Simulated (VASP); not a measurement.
# Nd3Ti (I4/mmm) in VASP: reference runs

Reference runs on Nd3Ti: the cell as given.

Everything below comes from runs of VASP 6.6.1. Logs are shortened: lines on timing, memory, paths and dates and some standing lists are left out, and cuts for length are marked.

## Step 1: The structure

The structure is tetragonal, space group I4/mmm (No. 139). Conventional cell: a = 4.960 Å, b = 4.960 Å, c = 9.853 Å, α = 90.00°, β = 90.00°, γ = 90.00°. Around Nd (site symmetry 4/mmm) lie 8 Nd at 3.50 Å and 4 Ti at 3.51 Å. Around Nd (site symmetry -4m2) lie 8 Nd at 3.50 to 3.51 Å and 4 Ti at 3.50 Å. Ti (site symmetry 4/mmm) is surrounded by 12 Nd at 3.50 to 3.51 Å.

The cell comes from a database or a generator and needn't be the stable form of this composition.

## Step 2: Single point, PBE, collinear spin, ferromagnetic start

Input file INCAR:

```
SYSTEM = Nd3Ti
ALGO     = Normal         ! electronic algorithm
EDIFF    = 1E-7           ! SCF threshold, eV
ENCUT    = 520            ! plane-wave cutoff, eV
GGA      = PE             ! functional
ISIF     = 2              ! what is computed and relaxed
ISMEAR   = -1             ! smearing method
ISPIN    = 2              ! spin polarisation
LASPH    = .True.         ! aspherical terms in the spheres
LCHARG   = .True.         ! write CHGCAR
LELF     = .True.         ! ELF
LMAXMIX  = 6              ! l up to which the mixer works
LORBIT   = 11             ! projections on sites
LREAL    = .False.        ! projectors in reciprocal space
LVHAR    = .True.       
LWAVE    = .False.        ! write WAVECAR
MAGMOM   = 3 3 3 1        ! initial moments
NBANDS   = 39             ! bands
NELM     = 120            ! most SCF steps
PREC     = Accurate       ! precision mode
SIGMA    = 0.05           ! smearing width, eV
```

Input file KPOINTS:

```
k-points
0
Gamma
  8 8 8
  0 0 0
```

Input file POSCAR:

```
Nd3Ti
1.0
   -2.4799810000      2.4799810000      4.9263860000
    2.4799810000     -2.4799810000      4.9263860000
    2.4799810000      2.4799810000     -4.9263860000
Nd Ti
3 1
Direct
    0.5000000000      0.5000000000      0.0000000000
    0.2500000000      0.7500000000      0.5000000000
    0.7500000000      0.2500000000      0.5000000000
    0.0000000000      0.0000000000      0.0000000000
```

Potentials or basis: VASP PAW PBE potentials, release 64 (Nd, Ti_sv).

On the command line:

```
$ cat potpaw_PBE.64/Nd/POTCAR potpaw_PBE.64/Ti_sv/POTCAR > POTCAR
$ mpirun -np 1 vasp_std > vasp.out
```

OUTCAR:

```text
SYSTEM = Nd3Ti
   EDIFF = 1E-7
   ENCUT = 520
   GGA = PE
   ISIF = 2
   ISMEAR = -1
   ISPIN = 2
   LASPH = .True.
   LORBIT = 11
   LREAL = .False.
   NELM = 120
   PREC = Accurate

 ion  position               nearest neighbor table
   1  0.500  0.500  0.000-   2 3.50   3 3.50   2 3.50   3 3.50   2 3.50   3 3.50   2 3.50   3 3.50

   2  0.250  0.750  0.500-   1 3.50   1 3.50   1 3.50   1 3.50   3 3.51   3 3.51   3 3.51   3 3.51

   3  0.750  0.250  0.500-   1 3.50   1 3.50   1 3.50   1 3.50   2 3.51   2 3.51   2 3.51   2 3.51

   4  0.000  0.000  0.000-

  LATTYP: Found a body centered tetragonal cell.
 ALAT       =     4.9599620000
 C/A-ratio  =     1.9864611866

  Lattice vectors:

 A1 = (  -2.4799810000,   2.4799810000,   4.9263860000)
 A2 = (   2.4799810000,  -2.4799810000,   4.9263860000)
 A3 = (   2.4799810000,   2.4799810000,  -4.9263860000)

Analysis of symmetry for initial positions (statically):
=====================================================================
 Subroutine PRICEL returns:
 Original cell was already a primitive cell.

 Routine SETGRP: Setting up the symmetry group for a
 body centered tetragonal supercell.

 Subroutine GETGRP returns: Found 16 space group operations
 (whereof 16 operations were pure point group operations)
 out of a pool of 16 trial point group operations.

The static configuration has the point symmetry D_4h.

Analysis of symmetry for dynamics (positions and initial velocities):
=====================================================================
 Subroutine PRICEL returns:
 Original cell was already a primitive cell.

 Routine SETGRP: Setting up the symmetry group for a
 body centered tetragonal supercell.

 Subroutine GETGRP returns: Found 16 space group operations
 (whereof 16 operations were pure point group operations)
 out of a pool of 16 trial point group operations.

The dynamic configuration has the point symmetry D_4h.

Analysis of structural, dynamic, and magnetic symmetry:
=====================================================================
 Subroutine PRICEL returns:
 Original cell was already a primitive cell.

 Routine SETGRP: Setting up the symmetry group for a
 body centered tetragonal supercell.

 Subroutine GETGRP returns: Found 16 space group operations
 (whereof 16 operations were pure point group operations)
 out of a pool of 16 trial point group operations.

The overall configuration has the point symmetry D_4h.

 Subroutine INISYM returns: Found 16 space group operations
 (whereof 16 operations are pure point group operations),
 and found     1 'primitive' translations

----------------------------------------------------------------------------------------

                                     Primitive cell

  volume of cell :     121.1951

  direct lattice vectors                    reciprocal lattice vectors
    -2.479981000  2.479981000  4.926386000     0.000000000  0.201614448  0.101494280
     2.479981000 -2.479981000  4.926386000     0.201614448  0.000000000  0.101494280
     2.479981000  2.479981000 -4.926386000     0.201614448  0.201614448  0.000000000

  length of vectors
     6.047304403  6.047304403  6.047304403     0.225719903  0.225719903  0.285125887

  position of ions in fractional coordinates (direct lattice)
     0.500000000  0.500000000  0.000000000
     0.250000000  0.750000000  0.500000000
     0.750000000  0.250000000  0.500000000
     0.000000000  0.000000000  0.000000000

  ion indices of the primitive-cell ions
   primitive index   ion index
                 1           1
                 2           2
                 3           3
                 4           4

----------------------------------------------------------------------------------------

 KPOINTS: k-points

Automatic generation of k-mesh.
 Grid dimensions read from file:
 generate k-points for:    8    8    8

 Generating k-lattice:

  Cartesian coordinates                     Fractional coordinates (reciprocal lattice)
     0.000000000  0.025201806  0.012686785     0.125000000  0.000000000 -0.000000000
     0.025201806  0.000000000  0.012686785     0.000000000  0.125000000 -0.000000000
     0.025201806  0.025201806  0.000000000     0.000000000  0.000000000  0.125000000

  Length of vectors
     0.028214988  0.028214988  0.035640736

  Shift w.r.t. Gamma in fractional coordinates (k-lattice)
     0.000000000  0.000000000  0.000000000

 Subroutine IBZKPT returns following result:
 ===========================================

 Found     59 irreducible k-points:

 Following reciprocal coordinates:
            Coordinates               Weight
  0.000000  0.000000  0.000000      1.000000
  0.125000  0.000000  0.000000      8.000000
  0.250000  0.000000  0.000000      8.000000
  0.375000  0.000000  0.000000      8.000000
  0.500000  0.000000  0.000000      4.000000
  0.125000  0.125000  0.000000      8.000000
[... 16 lines left out ...]
  0.250000  0.125000  0.125000     16.000000
  0.375000  0.125000  0.125000      8.000000
 [... further k-points ...]
   k-points           NKPTS =     59   k-points in BZ     NKDIM =     59   number of bands    NBANDS=     39
   number of dos      NEDOS =    301   number of ions     NIONS =      4
   total plane-waves  NPLWV = 110592
   dimension x,y,z NGX =    48 NGY =   48 NGZ =   48
   dimension x,y,z NGXF=    96 NGYF=   96 NGZF=   96
   ions per type =               3   1
   NGX,Y,Z   is equivalent  to a cutoff of  13.20, 13.20, 13.20 a.u.
   NGXF,Y,Z  is equivalent  to a cutoff of  26.39, 26.39, 26.39 a.u.
 SYSTEM =  Nd3Ti
   PREC   = accura    normal or accurate (medium, high low for compatibility)
   ISTART =      0    job   : 0-new  1-cont  2-samecut
   ICHARG =      2    charge: 1-file 2-atom 10-const
   ISPIN  =      2    spin polarized calculation?
   LNONCOLLINEAR =      F non collinear calculations
   LSORBIT =      F    spin-orbit coupling
   LASPH  =      T    aspherical Exc in radial PAW
   ENCUT  =  520.0 eV  38.22 Ry    6.18 a.u.  11.24 11.24 11.24*2*pi/ulx,y,z
   NELM   =    120;   NELMIN=  2; NELMDL= -5     # of ELM steps
   EDIFF  = 0.1E-06   stopping-criterion for ELM
   LREAL  =      F    real-space projection
   EDIFFG = 0.1E-05   stopping-criterion for IOM
   NSW    =      0    number of steps for IOM
   IBRION =     -1    ionic relax: 0-MD 1-quasi-New 2-CG
   NFREE  =      0    steps in history (QN), initial steepest desc. (CG)
   ISIF   =      2    stress and relaxation
   ISYM   =      2    0-nonsym 1-usesym 2-fastsym
   POTIM  = 0.5000    time-step for ionic-motion
   TEBEG  =    0.0;   TEEND  =   0.0 temperature during run
   PSTRESS=    0.0 pullay stress
   NELECT =      54.0000    total number of electrons
   NUPDOWN=      -1.0000    fix difference up-down
   EMIN   =  10.00;   EMAX   =-10.00  energy-range for DOS
   EFERMI =   0.00;   METHOD = LEGACY
   ISMEAR =    -1;   SIGMA  =   0.05  broadening in eV -4-tet -1-fermi 0-gaus
   EFERMI_NEDOS =   21; number of points for ismear=-14 and -15
   IALGO  =     38    algorithm
   IMIX   =      4    mixing-type and parameters
     AMIX     =   0.40;   BMIX     =  1.00
     AMIX_MAG =   1.60;   BMIX_MAG =  1.00
  volume/ion in A,a.u.               =      30.30       204.47
  Fermi-wavevector in a.u.,A,eV,Ry     =   1.250387  2.362888 21.272261  1.563467
  Thomas-Fermi vector in A             =   2.384383
   LORBIT       =     11    0 simple, 1 ext, 2 COOP (PROOUT), +10 PAW based schemes
   GGA     = PE    functional components
   LHFCALC =     F    Hartree Fock is set to
   AEXX    =    0.0000 exact exchange contribution
   IVDW    =     0    specifies the selected vdW correction
   LEPSILON=     F    determine dielectric tensor
   LRPA    =     F    only Hartree local field effects (RPA)
 spin polarized calculation
  energy-cutoff  :      520.00
  volume of cell :      121.20
 maximum number of plane-waves:      3290
 NGX is ok and might be reduce to    48
   NGX = 23   NGY = 23   NGZ = 23

 number of electron      54.0000000 magnetization       8.3675699

 number of electron      54.0000005 magnetization      13.5160511

 Free energy of the ion-electron system (eV)
  ---------------------------------------------------
  ext. energy  EPLUGINS =         0.00000000
  ---------------------------------------------------
  free energy    TOTEN  =       -26.53162710 eV

  energy without entropy =      -26.44121753  energy(sigma->0) =      -26.48642231

 E-fermi :   5.0558     XC(G=0): -10.1074

 val. band max:        5.0547489343   @ k =  -0.2500   0.1250   0.0000
 cond. band min:       5.0579537792   @ k =   0.2500   0.2500   0.2500
 fundamental gap:      0.0032048449
 Fermi energy:         5.0558420046

 spin component 1

 k-point     1 :       0.0000    0.0000    0.0000
  band No.  band energies     occupation
      1     -52.4994      1.00000
      2     -32.2306      1.00000
      3     -32.0069      1.00000
      4     -32.0023      1.00000
      5     -28.7463      1.00000
      6     -28.7463      1.00000
[... 997 lines left out ...]
     38       5.4501      0.00038
     39       5.4888      0.00017

 [... further k-points ...]

 spin component 2

 k-point     1 :       0.0000    0.0000    0.0000
  band No.  band energies     occupation
      1     -51.4995      1.00000
      2     -30.6214      1.00000
      3     -30.3769      1.00000
      4     -30.3755      1.00000
      5     -27.7394      1.00000
      6     -27.7394      1.00000
[... 997 lines left out ...]
     38       7.3709      0.00000
     39       7.4685      0.00000

 [... further k-points ...]

------------------------ aborting loop because EDIFF is reached ----------------------------------------

  FORCE on cell =-STRESS in cart. coord.  units (eV):
  Direction    XX          YY          ZZ          XY          YZ          ZX
  --------------------------------------------------------------------------------------
  -------------------------------------------------------------------------------------
  Total       -1.0379240     -1.0379240     -1.3029072      0.0000000     -0.0000000      0.0000000
  in kB      -13.7211651    -13.7211651    -17.2241950      0.0000000     -0.0000000      0.0000000
  external PRESSURE =     -14.8888417 kB  Pullay stress =       0.0000000 kB

 VOLUME and BASIS-vectors are now :
 -----------------------------------------------------------------------------
  energy-cutoff  :      520.00
  volume of cell :      121.20
      direct lattice vectors                 reciprocal lattice vectors
    -2.479981000  2.479981000  4.926386000     0.000000000  0.201614448  0.101494280
     2.479981000 -2.479981000  4.926386000     0.201614448  0.000000000  0.101494280
     2.479981000  2.479981000 -4.926386000     0.201614448  0.201614448  0.000000000

 POSITION                                       TOTAL-FORCE (eV/Angst)
 -----------------------------------------------------------------------------------
      0.00000      0.00000      4.92639        -0.000000      0.000000     -0.000000
      2.47998      0.00000      2.46319         0.000000     -0.000000      0.000000
      0.00000      2.47998      2.46319         0.000000      0.000000      0.000000
      0.00000      0.00000      0.00000        -0.000000      0.000000     -0.000000
 -----------------------------------------------------------------------------------
    total drift:                                0.000000     -0.000000      0.000000

  FREE ENERGIE OF THE ION-ELECTRON SYSTEM (eV)
  ---------------------------------------------------
  free  energy   TOTEN  =       -26.5316270952 eV

  energy  without entropy=      -26.4412175300  energy(sigma->0) =      -26.48642231

 total charge

# of ion       s       p       d       f       tot
--------------------------------------------------
    1        2.023   5.359   0.582   3.260  11.224
    2        2.023   5.357   0.586   3.246  11.213
    3        2.023   5.357   0.586   3.246  11.213
    4        2.227   6.031   1.819   0.000  10.077
--------------------------------------------------
tot          8.296  22.104   3.573   9.753  43.727

 magnetization (x)

# of ion       s       p       d       f       tot
--------------------------------------------------
    1       -0.003  -0.090   0.177   3.225   3.309
    2       -0.007  -0.088   0.187   3.210   3.302
    3       -0.007  -0.088   0.187   3.210   3.302
    4        0.010   0.043   1.011   0.000   1.064
--------------------------------------------------
tot         -0.006  -0.223   1.561   9.645  10.977
```

Run time: 2.3 h. Hardware: 1 thread of AMD EPYC, shared host; peak memory 0.67 GiB.

What came out:

| Quantity | Value |
| --- | --- |
| Free energy | -26.5316 eV |
| Pressure | -1.5 GPa |
| Band gap on the k mesh | none (metal or under the smearing width) |
| Net moment | 13.52 μB per cell |
| Site moments | Nd +3.31, +3.30; Ti +1.06 μB |
| Valence electrons inside the program's atomic spheres | Nd 11.22, 11.21; Ti 10.08 |

Stress tensor (GPa, compression positive):
```
-1.37  0.00  0.00
 0.00 -1.37  0.00
 0.00  0.00 -1.72
```

Caveat: the magnetic or orbital state may not be the lowest; spin-orbit coupling is left out, which moves the levels of the heavy elements; without U or exact exchange the f levels are misplaced, which can close gaps and shift moments and volumes. The state reached can hang on the start; a lower one may exist.
